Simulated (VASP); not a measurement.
# Ta2O5 (C2) in VASP: single point with PBEsol

Aim: the single point of Ta2O5 with PBEsol.

Everything below comes from runs of VASP 6.6.1. Logs are shortened: lines on timing, memory, paths and dates and some standing lists are left out, and cuts for length are marked.

## (1) The cell of the first run

It takes space group C2 (No. 5, monoclinic). Conventional cell: a = 5.924 Å, b = 5.076 Å, c = 5.749 Å, α = 90.00°, β = 117.45°, γ = 90.00°. Ta (site symmetry 1) has 7 O at 1.90 to 2.31 Å within 2.5 Å. Within 2.6 Å of O (site symmetry 1) lie 3 Ta at 1.93 to 2.28 Å and 5 O at 2.26 to 2.49 Å. O (site symmetry 1) has 2 Ta at 1.90 to 1.98 Å and 6 O at 2.37 to 2.65 Å within 2.7 Å. Within 2.8 Å of O (site symmetry 2) lie 4 Ta at 2.15 to 2.31 Å and 6 O at 2.30 to 2.56 Å.

## (2) Single point, PBEsol

Input file INCAR:

```
SYSTEM = Ta2O5
  PREC = Accurate
  ENCUT = 700
  EDIFF = 1E-6
  ISMEAR = 0
  SIGMA = 0.05
  LREAL = .FALSE.
  LASPH = .TRUE.
  NELM = 120
  ALGO = Normal
  ISIF = 2
  LWAVE = .FALSE.
  LCHARG = .TRUE.
  GGA = PS
  LELF = .TRUE.
  LVHAR = .TRUE.
  NBANDS = 69
  GGA_COMPAT = .FALSE.
```

Input file KPOINTS:

```
regular mesh
0
G
  7 7 3
  0 0 0
```

Input file POSCAR:

```
Ta2O5
1.0
   -2.9621467470      2.5380406705     -0.0166874688
   -2.9621467470     -2.5380406705     -0.0166874688
    0.5666683217      0.0000000000     10.2079250587
Ta O
4 10
Direct
    0.9149055224      0.9951509573      0.1461170708
    0.4149055224      0.4951509573      0.6461170708
    0.5048490427      0.5850944776      0.3538829292
    0.0048490427      0.0850944776      0.8538829292
    0.6925518669      0.1015831728      0.3257416382
    0.1925518669      0.6015831728      0.8257416382
    0.2368850303      0.3662095707      0.4781571486
    0.7368850303      0.8662095707      0.9781571486
    0.9776022812      0.5223977188      0.2500000000
    0.4776022812      0.0223977188      0.7500000000
    0.1337904293      0.2631149697      0.0218428514
    0.6337904293      0.7631149697      0.5218428514
    0.3984168272      0.8074481331      0.1742583618
    0.8984168272      0.3074481331      0.6742583618
```

Potentials or basis: VASP PAW PBE potentials, release 64 (Ta_sv_GW, O).

Run with:

```
$ cat potpaw_PBE.64/Ta_sv_GW/POTCAR potpaw_PBE.64/O/POTCAR > POTCAR
$ mpirun -np 1 vasp_std > vasp.out
```

OUTCAR:

```text
SYSTEM = Ta2O5
   PREC = Accurate
   ENCUT = 700
   EDIFF = 1E-6
   ISMEAR = 0
   LREAL = .FALSE.
   LASPH = .TRUE.
   NELM = 120
   ISIF = 2
   GGA = PS

 ion  position               nearest neighbor table
   1  0.915  0.995  0.146-   8 1.90  13 1.93  11 1.98   5 2.06   9 2.15  13 2.28   9 2.31   4 3.07

   2  0.415  0.495  0.646-   7 1.90  14 1.93  12 1.98   6 2.06  10 2.15  14 2.28  10 2.31   3 3.07

   3  0.505  0.585  0.354-  12 1.90   5 1.93   7 1.98  13 2.06   9 2.15   5 2.28   9 2.31   2 3.07

   4  0.005  0.085  0.854-  11 1.90   6 1.93   8 1.98  14 2.06  10 2.15   6 2.28  10 2.31   1 3.07

   5  0.693  0.102  0.326-   3 1.93   1 2.06   3 2.28
   6  0.193  0.602  0.826-   4 1.93   2 2.06   4 2.28
   7  0.237  0.366  0.478-   2 1.90   3 1.98
   8  0.737  0.866  0.978-   1 1.90   4 1.98
   9  0.978  0.522  0.250-   1 2.15   3 2.15   3 2.31   1 2.31
  10  0.478  0.022  0.750-   2 2.15   4 2.15   4 2.31   2 2.31
  11  0.134  0.263  0.022-   4 1.90   1 1.98
  12  0.634  0.763  0.522-   3 1.90   2 1.98
  13  0.398  0.807  0.174-   1 1.93   3 2.06   1 2.28
  14  0.898  0.307  0.674-   2 1.93   4 2.06   2 2.28

  LATTYP: Found a base centered monoclinic cell.
 ALAT       =     5.9243875033
 B/A-ratio  =     0.8568111620
 C/A-ratio  =     1.7256875190
 COS(beta)  =    -0.0610511920

  Lattice vectors:

 A1 = (  -2.9621467470,   2.5380406705,  -0.0166874688)
 A2 = (  -2.9621467470,  -2.5380406705,  -0.0166874688)
 A3 = (   0.5666683217,   0.0000000000,  10.2079250587)

Analysis of symmetry for initial positions (statically):
=====================================================================
 Subroutine PRICEL returns following result:

  LATTYP: Found a base centered monoclinic cell.
 ALAT       =     5.9243875033
 B/A-ratio  =     0.8568111620
 C/A-ratio  =     0.9704749936
 COS(beta)  =    -0.4609313614

  Lattice vectors:

 A1 = (   2.9621467470,  -2.5380406705,   0.0166874688)
 A2 = (   2.9621467470,   2.5380406705,   0.0166874688)
 A3 = (  -2.6788125861,   0.0000000000,   5.0872750606)

   2 primitive cells build up your supercell.

 Routine SETGRP: Setting up the symmetry group for a
 base centered monoclinic supercell.

 Subroutine GETGRP returns: Found  2 space group operations
 (whereof  2 operations were pure point group operations)
 out of a pool of  4 trial point group operations.

The static configuration has the point symmetry C_2 .

Analysis of symmetry for dynamics (positions and initial velocities):
=====================================================================
 Subroutine PRICEL returns following result:

  LATTYP: Found a base centered monoclinic cell.
 ALAT       =     5.9243875033
 B/A-ratio  =     0.8568111620
 C/A-ratio  =     0.9704749936
 COS(beta)  =    -0.4609313614

  Lattice vectors:

 A1 = (   2.9621467470,  -2.5380406705,   0.0166874688)
 A2 = (   2.9621467470,   2.5380406705,   0.0166874688)
 A3 = (  -2.6788125861,   0.0000000000,   5.0872750606)

   2 primitive cells build up your supercell.

 Routine SETGRP: Setting up the symmetry group for a
 base centered monoclinic supercell.

 Subroutine GETGRP returns: Found  2 space group operations
 (whereof  2 operations were pure point group operations)
 out of a pool of  4 trial point group operations.

The dynamic configuration has the point symmetry C_2 .

 Subroutine INISYM returns: Found  2 space group operations
 (whereof  2 operations are pure point group operations),
 and found     2 'primitive' translations

----------------------------------------------------------------------------------------

                                     Primitive cell

  volume of cell :      76.7197

  direct lattice vectors                    reciprocal lattice vectors
     2.962146747 -2.538040670  0.016687469     0.168297249 -0.197002359  0.088620486
     2.962146747  2.538040670  0.016687469     0.168297249  0.197002359  0.088620486
    -2.678812586  0.000000000  5.087275061    -0.001104110  0.000000000  0.195987495

  length of vectors
[... 26 lines left out ...]
 Grid dimensions read from file:
 generate k-points for:    7    7    3

 Generating k-lattice:

  Cartesian coordinates                     Fractional coordinates (reciprocal lattice)
    -0.024121329  0.028143194  0.001339037     0.142857143  0.000000000 -0.000000000
    -0.024121329 -0.028143194  0.001339037     0.000000000  0.142857143 -0.000000000
    -0.000184018  0.000000000  0.032664583     0.000000000  0.000000000  0.333333333

  Length of vectors
     0.037090038  0.037090038  0.032665101

  Shift w.r.t. Gamma in fractional coordinates (k-lattice)
     0.000000000  0.000000000  0.000000000

 Subroutine IBZKPT returns following result:
 ===========================================

 Found     44 irreducible k-points:

 Following reciprocal coordinates:
            Coordinates               Weight
  0.000000  0.000000  0.000000      1.000000
  0.142857  0.000000  0.000000      4.000000
  0.285714  0.000000 -0.000000      4.000000
  0.428571  0.000000  0.000000      4.000000
  0.142857  0.142857  0.000000      2.000000
  0.285714  0.142857  0.000000      4.000000
[... 16 lines left out ...]
 -0.142857 -0.000000  0.333333      4.000000
  0.142857  0.142857  0.333333      2.000000
 [... further k-points ...]
   k-points           NKPTS =     44   k-points in BZ     NKDIM =     44   number of bands    NBANDS=     69
   number of dos      NEDOS =    301   number of ions     NIONS =     14
   total plane-waves  NPLWV = 116640
   dimension x,y,z NGX =    36 NGY =   36 NGZ =   90
   dimension x,y,z NGXF=    72 NGYF=   72 NGZF=  180
   ions per type =               4  10
   NGX,Y,Z   is equivalent  to a cutoff of  15.34, 15.34, 14.63 a.u.
   NGXF,Y,Z  is equivalent  to a cutoff of  30.69, 30.69, 29.27 a.u.
 SYSTEM =  Ta2O5
   PREC   = accura    normal or accurate (medium, high low for compatibility)
   ISTART =      0    job   : 0-new  1-cont  2-samecut
   ICHARG =      2    charge: 1-file 2-atom 10-const
   ISPIN  =      1    spin polarized calculation?
   LNONCOLLINEAR =      F non collinear calculations
   LSORBIT =      F    spin-orbit coupling
   LASPH  =      T    aspherical Exc in radial PAW
   ENCUT  =  700.0 eV  51.45 Ry    7.17 a.u.   8.42  8.42 22.06*2*pi/ulx,y,z
   NELM   =    120;   NELMIN=  2; NELMDL= -5     # of ELM steps
   EDIFF  = 0.1E-05   stopping-criterion for ELM
   LREAL  =      F    real-space projection
   EDIFFG = 0.1E-04   stopping-criterion for IOM
   NSW    =      0    number of steps for IOM
   IBRION =     -1    ionic relax: 0-MD 1-quasi-New 2-CG
   NFREE  =      0    steps in history (QN), initial steepest desc. (CG)
   ISIF   =      2    stress and relaxation
   ISYM   =      2    0-nonsym 1-usesym 2-fastsym
   POTIM  = 0.5000    time-step for ionic-motion
   TEBEG  =    0.0;   TEEND  =   0.0 temperature during run
   PSTRESS=    0.0 pullay stress
   NELECT =     112.0000    total number of electrons
   NUPDOWN=      -1.0000    fix difference up-down
   EMIN   =  10.00;   EMAX   =-10.00  energy-range for DOS
   EFERMI =   0.00;   METHOD = LEGACY
   ISMEAR =     0;   SIGMA  =   0.05  broadening in eV -4-tet -1-fermi 0-gaus
   EFERMI_NEDOS =   21; number of points for ismear=-14 and -15
   IALGO  =     38    algorithm
   IMIX   =      4    mixing-type and parameters
     AMIX     =   0.40;   BMIX     =  1.00
     AMIX_MAG =   1.60;   BMIX_MAG =  1.00
  volume/ion in A,a.u.               =      10.96        73.96
  Fermi-wavevector in a.u.,A,eV,Ry     =   1.474015  2.785485 29.561655  2.172720
  Thomas-Fermi vector in A             =   2.588838
   LORBIT       =      0    0 simple, 1 ext, 2 COOP (PROOUT), +10 PAW based schemes
   GGA     = PS    functional components
   LHFCALC =     F    Hartree Fock is set to
   AEXX    =    0.0000 exact exchange contribution
   IVDW    =     0    specifies the selected vdW correction
   LEPSILON=     F    determine dielectric tensor
   LRPA    =     F    only Hartree local field effects (RPA)
 non-spin polarized calculation
 Gauss-broadening in eV      SIGMA  =   0.05
  energy-cutoff  :      700.00
  volume of cell :      153.44
 maximum number of plane-waves:      6478
 NGX is ok and might be reduce to    36
   NGX = 17   NGY = 17   NGZ = 45

 number of electron     111.9999996 magnetization

 Free energy of the ion-electron system (eV)
  ---------------------------------------------------
  ext. energy  EPLUGINS =         0.00000000
  ---------------------------------------------------
  free energy    TOTEN  =      -147.62749345 eV

  energy without entropy =     -147.62749345  energy(sigma->0) =     -147.62749345

 E-fermi :   5.9521     XC(G=0): -11.9915

 val. band max:        5.6374695638   @ k =   0.0000   0.0000   0.0000
 cond. band min:       8.1227253185   @ k =   0.4286   0.0000   0.3333
 fundamental gap:      2.4852557548
 Fermi energy:         5.9521213252

 k-point     1 :       0.0000    0.0000    0.0000
  band No.  band energies     occupation
      1     -62.4295      2.00000
      2     -62.4172      2.00000
      3     -62.4165      2.00000
      4     -62.4041      2.00000
      5     -29.2282      2.00000
      6     -29.0824      2.00000
[... 1693 lines left out ...]
     67      11.3903      0.00000
     68      11.4216      0.00000

 [... further k-points ...]

 [bands above 68 left out]

------------------------ aborting loop because EDIFF is reached ----------------------------------------

  FORCE on cell =-STRESS in cart. coord.  units (eV):
  Direction    XX          YY          ZZ          XY          YZ          ZX
  --------------------------------------------------------------------------------------
  -------------------------------------------------------------------------------------
  Total       -0.0145436     -0.0515152      0.6215377      0.0000000      0.0000000      0.0155916
  in kB       -0.1518608     -0.5379098      6.4899489      0.0000000      0.0000000      0.1628040
  external PRESSURE =       1.9333927 kB  Pullay stress =       0.0000000 kB

 VOLUME and BASIS-vectors are now :
 -----------------------------------------------------------------------------
  energy-cutoff  :      700.00
  volume of cell :      153.44
      direct lattice vectors                 reciprocal lattice vectors
    -2.962146747  2.538040671 -0.016687469    -0.168849304  0.197002359  0.009373262
    -2.962146747 -2.538040671 -0.016687469    -0.168849304 -0.197002359  0.009373262
     0.566668322  0.000000000 10.207925059    -0.000552055  0.000000000  0.097993748

 POSITION                                       TOTAL-FORCE (eV/Angst)
 -----------------------------------------------------------------------------------
     -5.57507     -0.20367      1.45968         0.017308     -0.034892      0.084099
     -2.32959     -0.20367      6.58033         0.017308     -0.034892      0.084099
     -3.02804     -0.20367      3.59422        -0.017308     -0.034892     -0.084099
      0.21744     -0.20367      8.71487        -0.017308     -0.034892     -0.084099
     -2.16776      1.49990      3.31189         0.031897      0.034498      0.002787
     -1.88442     -1.03814      8.41586         0.031897      0.034498      0.002787
     -1.51550     -0.32823      4.87093         0.062926     -0.005993     -0.052340
     -4.19431     -0.32823      9.95820         0.062926     -0.005993     -0.052340
     -4.30155      1.15533      2.52695         0.000000      0.012774     -0.000000
     -1.05607      1.15533      7.64760         0.000000      0.012774     -0.000000
     -1.16331     -0.32823      0.21635        -0.062926     -0.005993      0.052340
     -3.84213     -0.32823      5.30362        -0.062926     -0.005993      0.052340
     -3.47320     -1.03814      1.75869        -0.031897      0.034498     -0.002787
     -3.18987      1.49990      6.86266        -0.031897      0.034498     -0.002787
 -----------------------------------------------------------------------------------
    total drift:                               -0.000000     -0.000168      0.000000

  FREE ENERGIE OF THE ION-ELECTRON SYSTEM (eV)
  ---------------------------------------------------
  free  energy   TOTEN  =      -147.6274934490 eV

  energy  without entropy=     -147.6274934490  energy(sigma->0) =     -147.62749345
```

Wall time 10 min (1 thread of AMD EPYC 9R45 (Zen 5), shared host); peak memory 0.64 GiB.

What came out:

```yaml
Free_energy: -147.6275 eV
Pressure: 0.2 GPa
Largest_force: 0.093 eV/Å
Band_gap_on_the_k_mesh: 2.49 eV
```

Forces in eV/Å, atoms in the order of the input:
```
Ta   0.017 -0.035  0.084
Ta   0.017 -0.035  0.084
Ta  -0.017 -0.035 -0.084
Ta  -0.017 -0.035 -0.084
O    0.032  0.034  0.003
O    0.032  0.034  0.003
O    0.063 -0.006 -0.052
O    0.063 -0.006 -0.052
O    0.000  0.013  0.000
O    0.000  0.013  0.000
O   -0.063 -0.006  0.052
O   -0.063 -0.006  0.052
O   -0.032  0.034 -0.003
O   -0.032  0.034 -0.003
```

Levels at points of the mesh, in eV from the valence-band top:
| k point | band 52 | band 53 | band 54 | band 55 | band 56 | band 57 | band 58 | band 59 | band 60 | band 61 |
| --- | --- | --- | --- | --- | --- | --- | --- | --- | --- | --- |
| (0.00, 0.00, 0.00) | -1.15 | -1.01 | -0.82 | -0.70 | 0.00 | 3.49 | 3.86 | 4.03 | 4.08 | 4.11 |

Caveat: the PAW data sets were made with another functional, which shifts forces and pressure a little; spin-orbit coupling is left out, which moves the levels of the heavy elements. A k mesh can miss the band edges.
